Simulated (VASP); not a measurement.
# CdSe (Cadmoselite) with PBE + D3(BJ): from relaxation to properties, part 2 of 2

Aim: relax CdSe (Cadmoselite) with PBE + D3(BJ), compute its properties on that cell and hold them against experiment. The start is a cell from a database of measured crystal structures.

VASP 6.6.1, plane waves and PAW; the level of theory is named at each step.

So far, gap on the k-mesh (eV): step 2 (full relaxation (PBE + D3(BJ))) 0.631; step 3 (second relaxation) 0.629; step 4 (single point with fields (PBE + D3(BJ))) 0.629; step 6 (density of states (PBE + D3(BJ))) 0.631. The relaxed cell has a = 4.320, c = 7.059 Å (conventional setting).

### 8. Optical spectrum (PBE + D3(BJ))

LOPTICS sums transitions from filled to empty bands. The mesh is finer than in the run before. NBANDS is raised for it.

INCAR

```
SYSTEM = CdSe
PREC = Accurate
ENCUT = 400
EDIFF = 1E-06
NELM = 100
ISMEAR = 0
SIGMA = 0.05
LREAL = .FALSE.
ALGO = Normal
GGA = PE
IVDW = 12
NBANDS = 50
LORBIT = 11
LWAVE = .FALSE.
LCHARG = .FALSE.
KPAR = 4
LOPTICS = .TRUE.
NEDOS = 1500
CSHIFT = 0.1
```

POSCAR

```
CdSe
1.0
    4.3200884141      0.0000000000      0.0000000000
   -2.1600442071      3.7413063133      0.0000000000
    0.0000000000      0.0000000000      7.0588829386
Cd Se
2 2
Direct
    0.3333333333      0.6666666667      0.0007183513
    0.6666666667      0.3333333333      0.5007183513
    0.3333333333      0.6666666667      0.3760716487
    0.6666666667      0.3333333333      0.8760716487
```

KPOINTS

```
Automatic mesh
0
Gamma
9 9 5
0 0 0
```

Potentials, in the order of the species: Cd and Se (PBE family, release 64).

On the command line:

```sh
mpirun -np 4 vasp_std
```

Elapsed: 33 s, on 4 MPI ranks of AMD EPYC 7R43, shared host; peak memory 1.3 GiB.

With so small a gap the low-energy part of the spectrum hangs on the few k-points near the gap and is not converged. These are independent-particle spectra without excitons or local fields, and fine structure depends on the mesh and on CSHIFT.

This step gave:

```
bands                : 50
irreducible k-points : 36
Fermi energy         : 1.047 eV
pressure             : -0.006881 GPa
```

The imaginary dielectric function has structure finer than the step of the table below, so its rows give means over 1 eV, whole bins alone (the curve runs from 0 to 25.0 eV). Peaks (eV: height): xx 0.6: 6.31, 2.9: 5.87, 3.7: 8.88, 4.6: 9.34, 5.1: 7.77, 6.2: 9.39, 7.4: 6.83; zz 0.7: 6.09, 3.6: 9.39, 4.1: 12.8, 4.5: 11.1, 5.0: 6.22, 6.3: 9.75, 7.4: 7.54.

The imaginary dielectric function by photon energy; means over each step:

| photon energy (eV) | xx | zz |
| --- | --- | --- |
| 1 | 2.13 | 2.09 |
| 2 | 2.24 | 2.33 |
| 3 | 3.87 | 3.32 |
| 4 | 7.30 | 9.43 |
| 5 | 6.65 | 5.93 |
| 6 | 7.69 | 7.56 |
| 7 | 6.62 | 6.26 |
| 8 | 3.91 | 3.80 |
| 9 | 2.23 | 2.30 |
| 10 | 1.53 | 1.55 |
| 11 | 1.32 | 1.22 |
| 12 | 0.808 | 0.867 |
| 13 | 0.801 | 0.799 |
| 14 | 0.813 | 0.880 |
| 15 | 0.687 | 0.663 |
| 16 | 0.551 | 0.528 |
| 17 | 0.509 | 0.457 |
| 18 | 0.404 | 0.373 |
| 19 | 0.421 | 0.412 |
| 20 | 0.400 | 0.437 |
| 21 | 0.403 | 0.437 |
| 22 | 0.327 | 0.321 |
| 23 | 0.292 | 0.285 |
| 24 | 0.256 | 0.243 |

The real dielectric function by photon energy:

| photon energy (eV) | xx | zz |
| --- | --- | --- |
| 0 | 9.40 | 9.23 |
| 1 | 6.64 | 6.49 |
| 2 | 8.61 | 7.58 |
| 3 | 6.72 | 7.64 |
| 4 | 5.19 | 9.31 |
| 5 | 3.59 | 2.60 |
| 6 | 3.02 | 3.49 |
| 7 | -1.54 | -1.10 |
| 8 | -2.70 | -2.35 |
| 9 | -1.67 | -1.34 |
| 10 | -0.940 | -1.41 |
| 11 | -0.788 | -0.816 |
| 12 | -0.437 | -0.237 |
| 13 | -0.0852 | -0.126 |
| 14 | -0.0195 | -0.0370 |
| 15 | 0.102 | 0.102 |
| 16 | 0.104 | 0.0241 |
| 17 | 0.297 | 0.259 |
| 18 | 0.277 | 0.343 |
| 19 | 0.417 | 0.418 |
| 20 | 0.434 | 0.460 |
| 21 | 0.397 | 0.388 |
| 22 | 0.417 | 0.395 |
| 23 | 0.503 | 0.499 |
| 24 | 0.431 | 0.452 |

The mean of ε2 over directions passes 5 % of its top at 0.30 eV, against a least direct gap of 0.63 eV on this mesh; what lies under the gap is the tail of the broadening by CSHIFT.

### 9. Band structure (PBE + D3(BJ) + SOC)

This step: PBE with D3(BJ), spin-orbit coupling; plane waves and PAW (Cd, Se) (VASP 6.6.1).

Levels along the symmetry lines show where the bands peak and cross; KPOINTS_OPT computes them in the converged potential. Spin-orbit coupling needs spinors and the noncollinear program, where each band holds one electron.

INCAR

```
SYSTEM = CdSe
PREC = Accurate
ENCUT = 400
EDIFF = 1E-06
NELM = 100
ISMEAR = 0
SIGMA = 0.05
LREAL = .FALSE.
ALGO = Normal
GGA = PE
IVDW = 12
LNONCOLLINEAR = .TRUE.
MAGMOM = 0 0 0 0 0 0 0 0 0 0 0 0
NBANDS = 48
GGA_COMPAT = .FALSE.
LASPH = .TRUE.
LSORBIT = .TRUE.
LORBIT = 11
LWAVE = .FALSE.
LCHARG = .FALSE.
KPAR = 4
```

POSCAR is that of step 8.

KPOINTS

```
Automatic mesh
0
Gamma
5 5 3
0 0 0
```

KPOINTS_OPT

```
Line mode
16
Line-mode
Reciprocal
  0.00000000   0.00000000   0.00000000 GAMMA
  0.50000000   0.00000000   0.00000000 M

  0.50000000   0.00000000   0.00000000 M
  0.33333333   0.33333333   0.00000000 K

  0.33333333   0.33333333   0.00000000 K
  0.00000000   0.00000000   0.00000000 GAMMA

  0.00000000   0.00000000   0.00000000 GAMMA
  0.00000000   0.00000000   0.50000000 A

  0.00000000   0.00000000   0.50000000 A
  0.50000000   0.00000000   0.50000000 L

  0.50000000   0.00000000   0.50000000 L
  0.33333333   0.33333333   0.50000000 H

  0.33333333   0.33333333   0.50000000 H
  0.00000000   0.00000000   0.50000000 A

  0.50000000   0.00000000   0.50000000 L
  0.50000000   0.00000000   0.00000000 M

  0.33333333   0.33333333   0.00000000 K
  0.33333333   0.33333333   0.50000000 H
```

On the command line:

```sh
mpirun -np 4 vasp_ncl
```

Wall time 2.9 min (4 MPI ranks); peak memory 1.5 GiB.

LASPH is switched on together with spin-orbit coupling, so the change from the scalar run holds both.

Numbers from this step:

```
bands                             : 48
irreducible k-points              : 15
free energy (TOTEN)               : -12.29 eV
Fermi energy                      : 1.237 eV
pressure                          : -0.003542 GPa
least gap on mesh and path        : 0.5097 eV
least direct gap on mesh and path : 0.5097 eV
```

On-site spin-orbit energy by atom:

| atom | on-site spin-orbit energy (eV) |
| --- | --- |
| Cd1 | -0.0578 |
| Cd2 | -0.0578 |
| Se3 | -0.0394 |
| Se4 | -0.0394 |

The electronic bands at the labelled points (eV, zero at the valence-band top; v1 is the highest filled band, c1 the lowest empty one):

| point | v4 | v3 | v2 | v1 | c1 | c2 | c3 | c4 |
| --- | --- | --- | --- | --- | --- | --- | --- | --- |
| Γ | -0.03 | -0.03 | 0.00 | 0.00 | 0.51 | 0.51 | 2.07 | 2.07 |
| 0.53 of the way | -0.75 | -0.74 | -0.49 | -0.47 | 2.53 | 2.53 | 3.34 | 3.38 |
| M | -1.44 | -1.44 | -0.84 | -0.84 | 3.05 | 3.05 | 3.22 | 3.22 |
| 0.47 of the way | -1.60 | -1.54 | -1.30 | -1.26 | 3.66 | 3.70 | 4.01 | 4.04 |
| K | -1.98 | -1.95 | -1.73 | -1.73 | 4.12 | 4.12 | 4.44 | 4.63 |
| 0.53 of the way | -0.80 | -0.80 | -0.61 | -0.58 | 2.71 | 2.72 | 3.80 | 3.86 |
| Γ | -0.03 | -0.03 | 0.00 | 0.00 | 0.51 | 0.51 | 2.07 | 2.07 |
| 0.47 of the way | -0.33 | -0.33 | -0.10 | -0.10 | 1.49 | 1.49 | 2.15 | 2.15 |
| A | -0.39 | -0.39 | -0.39 | -0.39 | 2.22 | 2.22 | 2.22 | 2.22 |
| 0.53 of the way | -1.04 | -1.04 | -1.04 | -1.04 | 3.19 | 3.19 | 3.21 | 3.21 |
| L | -1.37 | -1.37 | -1.37 | -1.37 | 2.80 | 2.80 | 2.80 | 2.80 |
| 0.47 of the way | -1.32 | -1.32 | -1.25 | -1.25 | 3.22 | 3.22 | 3.29 | 3.29 |
| H | -1.25 | -1.25 | -1.20 | -1.20 | 3.56 | 3.56 | 3.63 | 3.63 |
| 0.53 of the way | -1.25 | -1.25 | -1.18 | -1.18 | 3.48 | 3.48 | 3.56 | 3.56 |
| A | -0.39 | -0.39 | -0.39 | -0.39 | 2.22 | 2.22 | 2.22 | 2.22 |
| jump to L | -1.37 | -1.37 | -1.37 | -1.37 | 2.80 | 2.80 | 2.80 | 2.80 |
| 0.47 of the way | -1.27 | -1.27 | -1.02 | -1.02 | 2.63 | 2.63 | 3.23 | 3.23 |
| M | -1.44 | -1.44 | -0.84 | -0.84 | 3.05 | 3.05 | 3.22 | 3.22 |
| jump to K | -1.98 | -1.95 | -1.73 | -1.73 | 4.12 | 4.12 | 4.44 | 4.63 |
| 0.53 of the way | -1.59 | -1.57 | -1.52 | -1.52 | 3.97 | 4.06 | 4.11 | 4.11 |
| H | -1.25 | -1.25 | -1.20 | -1.20 | 3.56 | 3.56 | 3.63 | 3.63 |

Of the projections kept (Cd, Se), the largest for each band there; the rest of the weight can lie on other orbitals:

| point | v4 | v3 | v2 | v1 | c1 | c2 | c3 | c4 |
| --- | --- | --- | --- | --- | --- | --- | --- | --- |
| Γ | Se 0.82 | Se 0.82 | Se 0.83 | Se 0.83 | Cd 0.59 | Cd 0.59 | Cd 0.67 | Cd 0.67 |
| M | Se 0.77 | Se 0.77 | Se 0.81 | Se 0.81 | Cd 0.54 | Cd 0.54 | Cd 0.67 | Cd 0.67 |
| K | Se 0.76 | Se 0.76 | Se 0.77 | Se 0.77 | Cd 0.63 | Cd 0.63 | Se 0.56 | Se 0.57 |
| Γ | Se 0.82 | Se 0.82 | Se 0.83 | Se 0.83 | Cd 0.59 | Cd 0.59 | Cd 0.67 | Cd 0.67 |
| A | Se 0.81 | Se 0.81 | Se 0.81 | Se 0.81 | Cd 0.53 | Cd 0.53 | Cd 0.53 | Cd 0.53 |
| L | Se 0.79 | Se 0.79 | Se 0.79 | Se 0.79 | Cd 0.64 | Cd 0.64 | Cd 0.63 | Cd 0.64 |

The gap moves by -0.12 eV against PBE with D3(BJ), which ran on another mesh.

### 10. Starting orbitals for the hybrid

This step: PBE; plane waves and PAW (Cd, Se) (VASP 6.6.1).

A hybrid converges badly from random orbitals, so a cheap semilocal run writes a WAVECAR on the same mesh first.

INCAR

```
SYSTEM = CdSe
PREC = Accurate
ENCUT = 400
EDIFF = 1E-05
NELM = 100
ISMEAR = 0
SIGMA = 0.05
LREAL = .FALSE.
ALGO = Normal
GGA = PE
NBANDS = 24
LORBIT = 11
LWAVE = .TRUE.
LCHARG = .FALSE.
KPAR = 4
```

POSCAR is that of step 9.

KPOINTS

```
Automatic mesh
0
Gamma
4 4 2
0 0 0
```

On the command line:

```sh
mpirun -np 4 vasp_std
```

Run time: 5.8 s. Hardware: 4 MPI ranks; peak memory 0.63 GiB; 20 s of CPU time.

At this level the cell is under a pressure of 2.1 GPa, so at these settings it is away from equilibrium.

Numbers from this step:

```
SCF cycles                     : 12
bands                          : 24
irreducible k-points           : 8
free energy (TOTEN)            : -10.90 eV
Fermi energy                   : 1.107 eV
pressure                       : 2.122 GPa
gap on the k-mesh              : 0.6215 eV
least direct gap on the k-mesh : 0.6215 eV
```

### 11. Bands along the symmetry lines (HSE06)

This step: HSE06; plane waves and PAW (Cd, Se) (VASP 6.6.1).

HSE06 mixes in a quarter of exact exchange at short range, at far higher cost; in semiconductors this cures much of the gap error, while metals seldom gain.

INCAR

```
SYSTEM = CdSe
PREC = Accurate
ENCUT = 400
EDIFF = 1E-06
NELM = 100
ISMEAR = 0
SIGMA = 0.05
LREAL = .FALSE.
ALGO = Normal
LHFCALC = .TRUE.
AEXX = 0.25
GGA = PE
HFSCREEN = 0.2
LASPH = .TRUE.
NBANDS = 24
PRECFOCK = Fast
LORBIT = 11
LWAVE = .FALSE.
LCHARG = .FALSE.
KPAR = 4
```

POSCAR is that of step 10.

KPOINTS is that of step 10.

KPOINTS_OPT, as its differences from that of step 9:

```diff
@@ -1,3 +1,3 @@
 Line mode
-16
+6
 Line-mode
```

The run starts from files that an earlier step left in the folder.

On the command line:

```sh
mpirun -np 4 vasp_std
```

It took 9.5 min on 4 MPI ranks; peak memory 1.1 GiB.

The k-mesh is coarse for exact exchange; levels may shift by about 0.1 eV on a finer one. The PAW data sets were made with PBE, which is usual practice but a small mismatch for other functionals.

This step gave:

```
SCF cycles                        : 10
free energy (TOTEN)               : -13.68 eV
Fermi energy                      : 0.4808 eV
least gap on mesh and path        : 1.604 eV
least direct gap on mesh and path : 1.604 eV
```

The electronic bands at the labelled points (eV, zero at the valence-band top; v1 is the highest filled band, c1 the lowest empty one):

| point | v4 | v3 | v2 | v1 | c1 | c2 | c3 | c4 |
| --- | --- | --- | --- | --- | --- | --- | --- | --- |
| Γ | -0.80 | -0.05 | 0.00 | 0.00 | 1.60 | 3.20 | 6.92 | 6.92 |
| 0.40 of the way | -1.69 | -1.25 | -0.36 | -0.28 | 3.15 | 4.37 | 6.19 | 7.15 |
| M | -2.78 | -1.94 | -1.38 | -0.79 | 4.22 | 4.29 | 5.66 | 7.27 |
| 0.40 of the way | -2.76 | -2.22 | -1.47 | -1.16 | 4.75 | 4.97 | 5.49 | 7.22 |
| K | -3.19 | -1.96 | -1.96 | -1.76 | 5.08 | 5.92 | 5.92 | 7.96 |
| 0.60 of the way | -2.11 | -1.40 | -0.48 | -0.45 | 3.49 | 4.77 | 6.08 | 6.76 |
| Γ | -0.80 | -0.05 | 0.00 | 0.00 | 1.60 | 3.20 | 6.92 | 6.92 |
| 0.40 of the way | -0.73 | -0.73 | -0.08 | -0.08 | 2.33 | 3.27 | 6.88 | 6.97 |
| A | -0.42 | -0.42 | -0.42 | -0.42 | 3.35 | 3.35 | 6.88 | 6.89 |
| 0.60 of the way | -1.48 | -1.48 | -1.09 | -1.09 | 4.26 | 4.26 | 6.02 | 6.02 |
| L | -1.42 | -1.42 | -1.41 | -1.41 | 3.88 | 3.88 | 5.84 | 5.84 |
| 0.40 of the way | -1.91 | -1.91 | -1.25 | -1.25 | 4.28 | 4.28 | 6.14 | 6.14 |
| H | -2.55 | -2.55 | -1.17 | -1.17 | 4.77 | 4.77 | 6.74 | 6.74 |
| 0.60 of the way | -1.34 | -1.34 | -1.00 | -1.00 | 4.61 | 4.61 | 5.90 | 5.90 |
| A | -0.42 | -0.42 | -0.42 | -0.42 | 3.35 | 3.35 | 6.89 | 6.90 |
| jump to L | -1.42 | -1.42 | -1.41 | -1.41 | 3.88 | 3.88 | 5.84 | 5.84 |
| 0.40 of the way | -2.09 | -1.73 | -1.16 | -1.06 | 3.68 | 4.30 | 6.01 | 6.19 |
| M | -2.78 | -1.94 | -1.38 | -0.79 | 4.22 | 4.29 | 5.66 | 7.27 |
| jump to K | -3.19 | -1.96 | -1.96 | -1.76 | 5.08 | 5.92 | 5.92 | 7.97 |
| 0.40 of the way | -3.07 | -1.93 | -1.68 | -1.68 | 5.41 | 5.53 | 5.53 | 7.63 |
| H | -2.55 | -2.55 | -1.17 | -1.17 | 4.77 | 4.77 | 6.74 | 6.74 |

Of the projections kept (Cd, Se), the largest for each band there; the rest of the weight can lie on other orbitals:

| point | v4 | v3 | v2 | v1 | c1 | c2 | c3 | c4 |
| --- | --- | --- | --- | --- | --- | --- | --- | --- |
| Γ | Se 0.81 | Se 0.83 | Se 0.83 | Se 0.83 | Cd 0.57 | Cd 0.68 | Cd 0.76 | Cd 0.76 |
| M | Se 0.76 | Se 0.81 | Se 0.79 | Se 0.82 | Cd 0.55 | Cd 0.70 | Se 0.57 | Se 0.61 |
| K | Se 0.79 | Se 0.78 | Se 0.78 | Se 0.78 | Cd 0.64 | Se 0.55 | Se 0.55 | Se 0.79 |
| Γ | Se 0.81 | Se 0.83 | Se 0.83 | Se 0.83 | Cd 0.57 | Cd 0.68 | Cd 0.76 | Cd 0.76 |
| A | Se 0.82 | Se 0.82 | Se 0.82 | Se 0.82 | Cd 0.54 | Cd 0.54 | Se 0.57 | Se 0.57 |
| L | Se 0.80 | Se 0.80 | Se 0.81 | Se 0.81 | Cd 0.65 | Cd 0.65 | Cd 0.63 | Cd 0.63 |

The gap moves by +0.97 eV against PBE with D3(BJ), which ran on another mesh.

### 12. Bands along the symmetry lines (TB-mBJ)

This step: TB-mBJ; plane waves and PAW (Cd, Se) (VASP 6.6.1).

The mesh alone shows little of the dispersion and can miss band extrema, so KPOINTS_OPT adds a path through the symmetry points after the self-consistent cycle. TB-mBJ is a local potential fitted to gaps: it costs far less than a hybrid but gives no energy.

INCAR

```
SYSTEM = CdSe
PREC = Accurate
ENCUT = 400
EDIFF = 1E-06
NELM = 150
ISMEAR = 0
SIGMA = 0.05
LREAL = .FALSE.
ALGO = Normal
METAGGA = MBJ
LASPH = .TRUE.
NBANDS = 32
LORBIT = 11
LWAVE = .FALSE.
LCHARG = .FALSE.
KPAR = 4
```

POSCAR is that of step 11.

KPOINTS

```
Automatic mesh
0
Gamma
6 6 3
0 0 0
```

KPOINTS_OPT, as its differences from that of step 11:

```diff
@@ -1,3 +1,3 @@
 Line mode
-6
+16
 Line-mode
```

On the command line:

```sh
mpirun -np 4 vasp_std
```

Wall time 1.8 min (4 MPI ranks); peak memory 0.78 GiB; 7 min of CPU time.

This functional is a potential without an energy, so its energies, forces and stress mean nothing and are not read.

This step gave:

| Item | Value |
| --- | --- |
| SCF cycles | 70 |
| bands | 32 |
| irreducible k-points | 14 |
| Fermi energy | 1.351 eV |
| least gap on mesh and path | 1.985 eV |
| least direct gap on mesh and path | 1.985 eV |

The electronic bands at the labelled points (eV, zero at the valence-band top; v1 is the highest filled band, c1 the lowest empty one):

| point | v4 | v3 | v2 | v1 | c1 | c2 | c3 | c4 |
| --- | --- | --- | --- | --- | --- | --- | --- | --- |
| Γ | -0.66 | -0.04 | 0.00 | 0.00 | 1.99 | 3.32 | 6.72 | 6.72 |
| 0.53 of the way | -1.87 | -1.23 | -0.49 | -0.37 | 3.67 | 4.45 | 6.04 | 6.71 |
| M | -2.31 | -1.62 | -1.12 | -0.65 | 4.18 | 4.30 | 5.60 | 7.02 |
| 0.47 of the way | -2.30 | -1.88 | -1.23 | -1.04 | 4.73 | 5.01 | 5.46 | 7.04 |
| K | -2.64 | -1.62 | -1.62 | -1.45 | 5.17 | 5.54 | 5.54 | 7.81 |
| 0.53 of the way | -2.00 | -1.33 | -0.52 | -0.48 | 3.82 | 4.86 | 6.02 | 6.40 |
| Γ | -0.66 | -0.04 | 0.00 | 0.00 | 1.99 | 3.32 | 6.72 | 6.72 |
| 0.47 of the way | -0.58 | -0.58 | -0.09 | -0.09 | 2.68 | 3.40 | 6.62 | 6.77 |
| A | -0.34 | -0.34 | -0.34 | -0.34 | 3.45 | 3.45 | 6.73 | 6.73 |
| 0.53 of the way | -1.19 | -1.19 | -0.82 | -0.82 | 4.34 | 4.34 | 5.86 | 5.86 |
| L | -1.18 | -1.18 | -1.17 | -1.17 | 3.97 | 3.97 | 5.67 | 5.67 |
| 0.47 of the way | -1.66 | -1.66 | -1.04 | -1.04 | 4.38 | 4.38 | 6.04 | 6.04 |
| H | -2.10 | -2.10 | -0.99 | -0.99 | 4.69 | 4.69 | 6.69 | 6.69 |
| 0.53 of the way | -1.17 | -1.17 | -0.96 | -0.96 | 4.62 | 4.62 | 5.85 | 5.85 |
| A | -0.34 | -0.34 | -0.34 | -0.34 | 3.45 | 3.45 | 6.73 | 6.73 |
| jump to L | -1.18 | -1.18 | -1.17 | -1.17 | 3.97 | 3.97 | 5.67 | 5.67 |
| 0.47 of the way | -1.83 | -1.47 | -0.97 | -0.83 | 3.80 | 4.34 | 5.96 | 5.97 |
| M | -2.31 | -1.62 | -1.12 | -0.65 | 4.18 | 4.30 | 5.60 | 7.02 |
| jump to K | -2.64 | -1.62 | -1.62 | -1.45 | 5.17 | 5.54 | 5.54 | 7.81 |
| 0.53 of the way | -2.47 | -1.68 | -1.26 | -1.26 | 5.08 | 5.08 | 5.67 | 7.20 |
| H | -2.10 | -2.10 | -0.99 | -0.99 | 4.69 | 4.69 | 6.69 | 6.69 |

Of the projections kept (Cd, Se), the largest for each band there; the rest of the weight can lie on other orbitals:

| point | v4 | v3 | v2 | v1 | c1 | c2 | c3 | c4 |
| --- | --- | --- | --- | --- | --- | --- | --- | --- |
| Γ | Se 0.82 | Se 0.83 | Se 0.83 | Se 0.83 | Cd 0.56 | Cd 0.66 | Cd 0.72 | Cd 0.72 |
| M | Se 0.78 | Se 0.83 | Se 0.80 | Se 0.82 | Cd 0.54 | Cd 0.67 | Se 0.56 | Se 0.60 |
| K | Se 0.81 | Se 0.79 | Se 0.79 | Se 0.79 | Cd 0.61 | Se 0.54 | Se 0.54 | Se 0.67 |
| Γ | Se 0.82 | Se 0.83 | Se 0.83 | Se 0.83 | Cd 0.56 | Cd 0.66 | Cd 0.72 | Cd 0.72 |
| A | Se 0.82 | Se 0.82 | Se 0.82 | Se 0.82 | Cd 0.54 | Cd 0.54 | Se 0.58 | Se 0.58 |
| L | Se 0.81 | Se 0.81 | Se 0.82 | Se 0.82 | Cd 0.63 | Cd 0.63 | Cd 0.61 | Cd 0.61 |

The gap moves by +1.36 eV against PBE with D3(BJ).

### 13. What came out

| Item | Value |
| --- | --- |
| relaxed volume | 28.52 Å³/atom |
| relaxed conventional cell a, b, c | 4.320, 4.320, 7.059 Å; angles 90.0, 90.0, 120.0° |
| space group after relaxing, within 0.02 Å | P6_3mc (No. 186) |
| band gap | 0.629 eV, direct |
| gap among the points of the DOS mesh alone, an upper bound | 0.631 eV |
| highest zone-centre mode | 187 cm⁻¹ |
| strongest peak of ε2, mean over directions | 4.56 eV |
| band gap (PBE + D3(BJ) + SOC) | 0.510 eV, direct |
| band gap (HSE06) | 1.60 eV, direct |
| band gap (TB-mBJ) | 1.99 eV, direct |

In words: With PBE + D3(BJ), CdSe (Cadmoselite) relaxes to 28.52 Å³/atom in space group P6_3mc (held by the symmetry of the run) and has a direct gap of 0.629 eV (1.60 eV with HSE06). Against the listed cell the volume lies +1.7 % (a +0.5 %, c +0.7 %). Vibrations at Γ (PBE + D3(BJ)): The highest mode in this list at Γ, 187.3 cm⁻¹, is mostly motion of Se (84 % of the kinetic energy). Band structure (PBE + D3(BJ) + SOC): On this path the gap is direct, 0.51 eV, with the valence top at Γ and the conduction bottom at Γ. Bands along the symmetry lines (HSE06): The path shows a direct gap of 1.60 eV (valence top at Γ, conduction bottom at Γ). Bands along the symmetry lines (TB-mBJ): On this path the gap is direct, 1.99 eV, with the valence top at Γ and the conduction bottom at Γ. The other levels ran on the cell relaxed with PBE + D3(BJ), and without spin-orbit coupling unless named. LASPH was switched on together with spin-orbit coupling, so shifts put down to the coupling hold both changes. Semilocal functionals usually underestimate gaps. Modes at Γ alone can't show that the crystal is stable at other wave vectors, and the LO-TO splitting is not included. No search among competing phases was made, and a listed structure need not be the one stable at ambient conditions. All values are for a static lattice at zero temperature.

Comparison with the measured values:

| quantity | measured | PBE with D3(BJ) |
| --- | --- | --- |
| lattice constant a (Å) | 4.2996 | 4.320 (+0.5 %) |
| lattice constant c (Å) | 7.0113 | 7.059 (+0.7 %) |

Measured values from arxiv:1211.7126 (2012).

How well it matches: The lattice constant a is off by +0.5 %: good agreement. The lattice constant c is off by +0.7 %: good agreement. The grades are ours: good and fair within 0.7 and 1.5 % for the lattice constant a and 0.8 and 2 % for the lattice constant c. For lattice constants the calculation has a static lattice, without zero-point motion or thermal expansion. As a rule both would widen the computed cell, so the excess over experiment is if anything larger than shown.

[Lines on the potential files, build, host, timing and source positions are cut from VASP's logs without a mark.]

[Logs are printed without paths, hosts, clocks, repeated set-up lines and the standing remarks that a program may print on its own settings, such as how far it seeks lower states.]

[Hosts, paths, dates, database ids (printed as entryN), source tags and the programs' standing remarks are cut or masked in the printed files.]

[A measured line is paired with the nearest computed mode of its activity, which favours agreement.]

[In band tables of VASP the shares of atoms and orbitals are scaled to a sum of 1 inside the atoms' spheres.]
